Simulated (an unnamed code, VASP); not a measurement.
# Cross-check of NiS between VASP and the unnamed code

Wanted: the spread between two codes on one cell, functional and k mesh.

Method: plane waves, with VASP 6.6.1 beside it; single point at PBEsol, DFT+U and single point at PBEsol, DFT+U, spin-orbit coupling, in the unnamed code.

The database entry behind the starting cell differs from later determinations by our own check (about 0.4 % short), so it need not match the best structure at ambient conditions.

In doubt: warnings of the run leave room for a lower electronic state, so energies may not be the lowest and differences between runs may mislead.

### 1. The structure

Symmetry: P6_3/mmc, No. 194, hexagonal system. The conventional cell has a = 3.425 Å, b = 3.425 Å, c = 5.340 Å, α = 90.00°, β = 90.00°, γ = 120.00°. Nearest to Ni lie 6 S at 2.39 Å and 2 Ni at 2.67 Å. S has 6 Ni at 2.39 Å nearest. Farther neighbours and most contacts between anions are not listed.

### 2. The unnamed code: single point, PBEsol, DFT+U

The unnamed code runs on its default PAW (the set named soft_2) files.

A single point gives forces, pressure and levels at one fixed geometry, so differences don't come from the geometry; what else differs is listed under the comparison.

input.yaml reads:

```yaml
crystal:
  lattice:
    - [3.425, 0.0, 0.0]
    - [-3.425, 5.932274016, 0.0]
    - [0.0, 0.0, 5.34]
  atoms:
    - { symbol: Ni, position: [0.0, 0.0, 0.0], spin: 2.0 }
    - { symbol: Ni, position: [0.0, 0.5, 0.0], spin: -2.0 }
    - { symbol: Ni, position: [0.0, 0.0, 0.5], spin: 2.0 }
    - { symbol: Ni, position: [0.0, 0.5, 0.5], spin: -2.0 }
    - { symbol: S, position: [0.3333333333, 0.3333333334, 0.25] }
    - { symbol: S, position: [0.3333333333, 0.8333333333, 0.25] }
    - { symbol: S, position: [0.6666666667, 0.1666666666, 0.75] }
    - { symbol: S, position: [0.6666666667, 0.6666666666, 0.75] }
hamiltonian:
  xc: pbesol
  pseudopotentials: { kind: paw }
  hubbard: { sites: [{ species: Ni, l: d, u_eff: 6.0 }] }
magnetization:
  spin_polarized: true
kpoints:
  mp_grid: { grid: [10, 5, 6] }
scf:
  occupations: { method: fermi_dirac, width: 0.05 }
  n_extra_bands: 12
output:
  forces: true
  stress: true
  eigenvalues: true
```

The run is started by

```
$ dft run input.yaml --threads 4 --pin off --max-ram 9216MiB --backend cpu --events-out ev --progress --plain --runs-dir out
```

Numbers of over 12 decimals in the logs are rounded to 6 here.

Output:

```text
Ni: projections on atomic orbitals take those of the free atom [Ne] 3s2 3p6 3d8 4s2, of charge +0.00 (hamiltonian.pseudopotentials.projection_atoms); the dataset's partial waves leave at most 1.6e-6 of an orbital's norm unspanned inside its sphere
S: projections on atomic orbitals take those of the free atom [Ne] 3s2 3p4, of charge +0.00 (hamiltonian.pseudopotentials.projection_atoms); the dataset's partial waves leave at most 1.6e-7 of an orbital's norm unspanned inside its sphere
scf.n_extra_bands = 12 over 48 filled bands (N_el = 96.0): the run solves 60 bands
Engine: dft, aarch64-unknown-linux-gnu
Pseudopotentials: kind: paw
Pseudopotential: Ni, paw, valence charge 18, recommended cutoff 420 eV (normal), Ni.paw
Pseudopotential: S, paw, valence charge 6, recommended cutoff 420 eV (normal), S.paw
Functional definition: PBEsol
  exchange = pbesol_x
  correlation = pbesol_c
Crystal: 8 atoms, lattice volume = 108.498 Å³
Basis set: ecut = 420 eV, 2157 PW (Γ), exchange–correlation on 48×96×72 points (8 copies of the dense FFT grid, shifted against one another)
Bands: 60, of which v1, the nominal top of the filled ones, is band 48 counted from 1 (47 counted from 0)
Symmetry: 8 space group operations
Space group: Pmma (ITA 51), of the structure as read, at distance tolerance 4.8e-5 Å
Magnetic group: BNS 51.301 (UNI 399), of the structure as read, at distance tolerance 4.8e-5 Å
k-points: 72 of 300
Non-local potential: Ni, projectors of the file, l = 0: 3, l = 1: 2, l = 2: 3, l = 3: 1
Non-local potential: S, projectors of the file, l = 0: 2, l = 1: 2, l = 2: 2
PAW form: soft (Blöchl's): semilocal exchange-correlation on the pseudo side does not see the compensation charge
PAW frozen core: Ni, regenerated for the run's functional, and the local potential with it (the file was generated under x = pbe(κ = 0.804, μ = 0.219515), c = pbe(β = 0.066725))
PAW frozen core: S, regenerated for the run's functional, and the local potential with it (the file was generated under x = pbe(κ = 0.804, μ = 0.219515), c = pbe(β = 0.066725))
PAW one-centre angular grid: Ni, 590 points (default); XC on 64 Gauss nodes
PAW one-centre angular grid: S, 110 points (default); XC on 64 Gauss nodes
Initial density: superposition of atomic densities (chi_scale 0.1, normalization cell)
Starting moments: Σ|m| = 8 μB on 4 of 8 sites
Starting magnetic order: antiferromagnet; a translation exchanges its spin sublattices: spin-degenerate at every k-point
Initial wavefunctions: pseudopotential atomic-orbital guess
Functional: x = pbesol(κ = 0.804, μ = 0.123457), c = pbesol(β = 0.046)
WARN: the translation (0, 0.5, 0) carries every atom to within crystal.symmetry.tolerance of an atom of its element with the starting moment reversed, but both spin channels are solved: site 4 translated lies 7.07e-11 (fractional; 2.97e-10 Å) from site 5 (counted from 0 in this solve's list of atoms, which can differ from the deck's where the deck declares a space group, asks for a supercell or sets defects), and one [...]
SCF iter   1: F=—  HF=-26749.349218 eV  |F-HF|=—  |Δ(HF+E_count)|=         —  Δρ=1.31e-1 (↑1.31e-1 ↓1.31e-1)  dr2=2.37e1  dr2_m=1.04e1  M=-0.000 μB ∫|m|=3.275 μB  β_m=0.30  ethr=3.10e-3  ⟨swp⟩=5.3  Hψ=29273  notcnv=0  defer=67
preconditioner: auto → Kerker (q_TF=auto, 2.673 Å⁻¹)  [metal: Δε(μ)=0.027 eV  Ē_g=9.910 eV  σ=0.050 eV  W_gap=0.13  n_scr=38 (ndim 8)  ℏωp=28.5 eV  f_vac=0.000  D(μ)=3.29/eV (n_scr^D=20)]
spin=Collinear: Kerker preconditioning applied to the charge; magnetization (m = ρ↑ − ρ↓) channel mixes plain (no charge-response kernel on spin).
SCF iter   2: F=—  HF=-26749.685875 eV  |F-HF|=—  |Δ(HF+E_count)|=   3.37e-1  Δρ=4.92e-2 (↑4.92e-2 ↓4.92e-2)  dr2=7.33e-1  dr2_m=2.02e0  M=-0.000 μB ∫|m|=4.464 μB  β_m=0.30  ethr=3.10e-3  ⟨swp⟩=3.0  Hψ=18542  notcnv=0  defer=500
SCF iter   3: F=—  HF=-26750.849346 eV  |F-HF|=—  |Δ(HF+E_count)|=    1.16e0  Δρ=3.99e-2 (↑3.99e-2 ↓3.99e-2)  dr2=9.19e-1  dr2_m=1.31e0  M=0.000 μB ∫|m|=4.311 μB  β_m=0.30  ethr=7.63e-4  ⟨swp⟩=2.0  Hψ=14491  notcnv=0  defer=502
SCF iter   4: F=—  HF=-26751.496267 eV  |F-HF|=—  |Δ(HF+E_count)|=   6.47e-1  Δρ=2.14e-2 (↑2.14e-2 ↓2.14e-2)  dr2=7.77e-1  dr2_m=2.54e-1  M=-0.000 μB ∫|m|=4.938 μB  β_m=1.00  ethr=7.63e-4  ⟨swp⟩=2.8  Hψ=13855  notcnv=0  defer=502
SCF iter   5: F=—  HF=-26752.065598 eV  |F-HF|=—  |Δ(HF+E_count)|=   5.69e-1  Δρ=8.05e-3 (↑8.04e-3 ↓8.05e-3)  dr2=2.28e-1  dr2_m=6.96e-3  M=0.000 μB ∫|m|=5.092 μB  β_m=1.00  ethr=7.63e-4  ⟨swp⟩=2.0  Hψ=11042  notcnv=0  defer=510
SCF iter   6: F=—  HF=-26752.418414 eV  |F-HF|=—  |Δ(HF+E_count)|=   3.53e-1  Δρ=1.07e-2 (↑1.07e-2 ↓1.07e-2)  dr2=2.74e-1  dr2_m=1.70e-2  M=-0.000 μB ∫|m|=4.946 μB  β_m=0.30  ethr=2.37e-4  ⟨swp⟩=3.0  Hψ=14661  notcnv=0  defer=510
SCF iter   7: F=—  HF=-26752.635336 eV  |F-HF|=—  |Δ(HF+E_count)|=   2.17e-1  Δρ=7.53e-3 (↑7.52e-3 ↓7.53e-3)  dr2=9.34e-2  dr2_m=3.55e-2  M=0.000 μB ∫|m|=5.293 μB  β_m=1.00  ethr=2.37e-4  ⟨swp⟩=2.1  Hψ=13760  notcnv=0  defer=518
SCF iter   8: F=—  HF=-26752.788557 eV  |F-HF|=—  |Δ(HF+E_count)|=   1.53e-1  Δρ=5.02e-3 (↑5.02e-3 ↓5.02e-3)  dr2=6.59e-2  dr2_m=8.24e-3  M=-0.000 μB ∫|m|=5.416 μB  β_m=1.00  ethr=9.73e-5  ⟨swp⟩=2.0  Hψ=11976  notcnv=0  defer=518
SCF iter   9: F=—  HF=-26752.901214 eV  |F-HF|=—  |Δ(HF+E_count)|=   1.13e-1  Δρ=5.08e-3 (↑5.07e-3 ↓5.08e-3)  dr2=6.71e-2  dr2_m=8.49e-3  M=0.000 μB ∫|m|=5.539 μB  β_m=0.30  ethr=6.86e-5  ⟨swp⟩=2.1  Hψ=10874  notcnv=0  defer=518
Mixer restart at iter 9: flushing history
spin-set hold released at iteration 9 (site moments contracting): the magnetisation degrees of freedom join the quasi-Newton model from the next iteration; the mixer history was flushed
[...]
SCF iter  11: F=—  HF=-26753.163029 eV  |F-HF|=—  |Δ(HF+E_count)|=   1.76e-1  Δρ=9.83e-3 (↑9.75e-3 ↓9.83e-3)  dr2=1.73e-1  dr2_m=5.34e-2  M=0.000 μB ∫|m|=6.018 μB  β_m=0.82  ethr=4.71e-5  ⟨swp⟩=2.0  Hψ=14222  notcnv=0  defer=536
SCF iter  12: F=—  HF=-26753.168347 eV  |F-HF|=—  |Δ(HF+E_count)|=   5.32e-3  Δρ=3.32e-3 (↑3.32e-3 ↓3.30e-3)  dr2=2.27e-2  dr2_m=7.21e-3  M=-0.000 μB ∫|m|=6.168 μB  β_m=0.91  ethr=4.71e-5  ⟨swp⟩=2.0  Hψ=16814  notcnv=0  defer=550
SCF iter  13: F=—  HF=-26753.166588 eV  |F-HF|=—  |Δ(HF+E_count)|=   1.76e-3  Δρ=5.32e-4 (↑5.32e-4 ↓5.18e-4)  dr2=5.35e-4  dr2_m=2.79e-5  M=0.000 μB ∫|m|=6.110 μB  β_m=0.96  ethr=2.36e-5  ⟨swp⟩=2.1  Hψ=11246  notcnv=0  defer=550
SCF iter  14: F=—  HF=-26753.166853 eV  |F-HF|=—  |Δ(HF+E_count)|=   2.64e-4  Δρ=7.21e-4 (↑3.38e-4 ↓7.21e-4)  dr2=7.54e-4  dr2_m=5.52e-5  M=-0.001 μB ∫|m|=6.107 μB  β_m=0.96  ethr=5.58e-7  ⟨swp⟩=2.0  Hψ=11995  notcnv=0  defer=550
SCF iter  15: F=—  HF=-26753.166886 eV  |F-HF|=—  |Δ(HF+E_count)|=   3.35e-5  Δρ=6.27e-4 (↑5.66e-4 ↓6.27e-4)  dr2=9.56e-4  dr2_m=5.06e-5  M=0.002 μB ∫|m|=6.111 μB  β_m=0.68  ethr=5.58e-7  ⟨swp⟩=2.0  Hψ=15133  notcnv=0  defer=550
SCF iter  16: F=—  HF=-26753.166791 eV  |F-HF|=—  |Δ(HF+E_count)|=   9.53e-5  Δρ=3.11e-4 (↑1.21e-4 ↓3.11e-4)  dr2=1.22e-4  dr2_m=1.62e-5  M=0.001 μB ∫|m|=6.112 μB  β_m=0.84  ethr=5.58e-7  ⟨swp⟩=2.1  Hψ=11197  notcnv=0  defer=550
SCF iter  17: F=—  HF=-26753.166813 eV  |F-HF|=—  |Δ(HF+E_count)|=   2.20e-5  Δρ=7.32e-5 (↑5.54e-5 ↓7.32e-5)  dr2=3.95e-6  dr2_m=1.79e-6  M=0.000 μB ∫|m|=6.114 μB  β_m=0.92  ethr=1.27e-7  ⟨swp⟩=2.0  Hψ=11677  notcnv=0  defer=550
SCF iter  18: F=—  HF=-26753.166827 eV  |F-HF|=—  |Δ(HF+E_count)|=   1.37e-5  Δρ=2.66e-5 (↑2.66e-5 ↓2.66e-5)  dr2=1.10e-6  dr2_m=3.43e-7  M=-0.000 μB ∫|m|=6.115 μB  β_m=0.96  ethr=4.12e-9  ⟨swp⟩=2.0  Hψ=15021  notcnv=0  defer=550
SCF iter  19: F=—  HF=-26753.166830 eV  |F-HF|=—  |Δ(HF+E_count)|=   3.23e-6  Δρ=3.02e-5 (↑1.97e-5 ↓3.02e-5)  dr2=1.22e-6  dr2_m=2.18e-7  M=0.000 μB ∫|m|=6.116 μB  β_m=0.98  ethr=1.15e-9  ⟨swp⟩=2.0  Hψ=15023  notcnv=0  defer=550
SCF iter  20: F=-26753.166830 eV  HF=-26753.166830 eV  |F-HF|=3.74e-8  |Δ(HF+E_count)|=   5.37e-7  Δρ=6.63e-6 (↑5.03e-6 ↓6.63e-6)  dr2=7.38e-8  dr2_m=1.17e-8  M=0.000 μB ∫|m|=6.117 μB  ethr=1.04e-10  ⟨swp⟩=9.0  Hψ=43912  notcnv=0
SCF 1 converged in 20 iterations: F = -26753.166830 eV  dr2 = 7.38e-8
  greatest PAW one-centre occupation: 1.002 electrons in one spin orbital (limit 2), on the Ni atom at site 2 (counted from 0), in its partial waves of l = 1
WARN: an SCF from antiferromagnetic starting moments (2.00, 2.00, -2.00, -2.00, 0.00, 0.00, 0.00, 0.00 Bohr magnetons, atom by atom) was not made, by what the run has read of turns of its moments that order reads lower: the deck asks for what bars it, or types moments that do (magnetization.spin_polarized, in the input reference, names some of the keys), or the run goes by scf.lower_state_search: light, the default, which as a rule tries one only behind a close that has lost an order of both signs, or on which an open d or half-filled 4f shell of a PAW file has lost a moment that was set nearer to Hund's than to what is left; [rest of the remark cut]
SCF converged after 20 iterations
Magnetization: 0.0000 μB (48.0000 up, 48.0000 down)
Absolute magnetization: 6.1154 μB (∫|ρ↑−ρ↓|, with the PAW one-centre terms)
Spin contamination: 3.3639 ħ² per cell (⟨S²⟩ above its minimum at these occupations)
Per-site moments (μB) at R_I (Å): [(1.333286, 0.984176), (-1.333268, 0.984176), (1.333286, 0.984176), (-1.333268, 0.984176), (-0.083098, 0.984176), (0.083087, 0.984176), (0.083087, 0.984176), (-0.083098, 0.984176)]
Free energy (F): -26753.166830 eV
Harris-Foulkes:  -26753.166830 eV  (|F-HF|=3.74e-8)
Internal energy: -26753.159842 eV  (E = F + TS)
E sigma→0 (E₀):  -26753.163336 eV
Entropy (-TS):   -0.006988 eV (-0.874 meV/atom)
Fermi energy:    12.749323 eV
--- Per-component energies (eV) ---
  E_band       = -1508.421764
  E_kinetic    = 1554.861084
  E_local      = -17918.534510  (includes V_loc(G=0)·N_el)
  E_nonlocal   = 2688.040703
  E_hartree    = 7587.943299
  E_xc         = -720.694280
  E_vxc        = -784.631634  (∫ρ·V_xc dr)
  E_hubbard    = 6.516200  (on-site DFT+U / exact-exchange correction)
  E_vhub       = -89.850841  (the Hubbard potential's part of the band-sum identity)
  E_paw        = -8730.277022  (= ΣΔE_a)
  E_vpaw       = -2134.233405  (= ΣTr[D̂ρ^β])
  E_aug_tail   = 0.001781  (compensation charges beyond the density's cutoff)
  E_ewald      = -11222.054051
  E_core_change = 1.036953  (= ΣΔE_core)
  E_smearing   = -0.006988  (= −TS)
  E_closure    = 0.000000  (closes the sum)
  Σ components = -26753.166830   (vs F -26753.166830, Δ=0.00e0)
--- Forces (eV/Å), atoms counted from 1 ---
  atom   1  Ni    -0.00000000     0.00000000     0.00000000
  atom   2  Ni     0.00000000    -0.00000000     0.00000000
  atom   3  Ni     0.00000000     0.00000000     0.00000000
  atom   4  Ni     0.00000000    -0.00000000     0.00000000
  atom   5  S      0.00000000    -0.02864978     0.00000000
  atom   6  S      0.00000000    -0.02868586     0.00000000
  atom   7  S      0.00000000     0.02868586     0.00000000
  atom   8  S      0.00000000     0.02864978     0.00000000
  max |Σ_I F_I| component: 3.47e-18 eV/Å
--- Stress (GPa, compression-positive) ---
        5.563740       0.000000       0.000000
        0.000000       7.956164       0.000000
        0.000000       0.000000       7.173783
  P = ⅓ Tr σ = 6.8979 GPa (68.979 kbar)
--- Band table (eV; the first three rows and the last of 144) ---
  k-point 0 ↑: bands = [... 44 lower, 11.6407, 11.6454, 12.2744, 12.3628, 13.2234, 13.6636, 14.9775, 15.2788, ... 8 higher]
  k-point 1 ↑: bands = [... 44 lower, 11.4605, 11.7239, 11.8220, 12.7472, 13.0038, 13.8891, 14.9295, 15.0335, ... 8 higher]
  k-point 2 ↑: bands = [... 44 lower, 11.3624, 11.7866, 12.1750, 12.4390, 13.3840, 14.3959, 14.5577, 14.7937, ... 8 higher]
  k-point 71 ↓: bands = [... 44 lower, 10.9415, 10.9415, 11.0786, 11.0786, 14.2679, 14.2679, 14.2768, 14.2768, ... 8 higher]
Occupation matrices written to <dir>
```

It took 39 s on 4 threads of Arm Neoverse V1, shared host; peak memory 1.1 GiB; 2.5 min of CPU time.

Reading the cycles: dr2 is the Hartree energy of the density residual (eV), the measure of convergence; HF is the Harris–Foulkes estimate of the energy, which meets the free energy F at convergence.

The run ends at a pressure of 6.90 GPa, with forces up to 0.029 eV/Å.

(Part 1 of 3 ends here.)

[Lines on the potential files, build, host, timing and source positions are cut from VASP's logs without a mark.]

[Logs are printed without paths, hosts, clocks, repeated set-up lines and the standing remarks that a program may print on its own settings, such as how far it seeks lower states.]

[Hosts, paths, dates, database ids (printed as entryN), source tags and the programs' standing remarks are cut or masked in the printed files.]
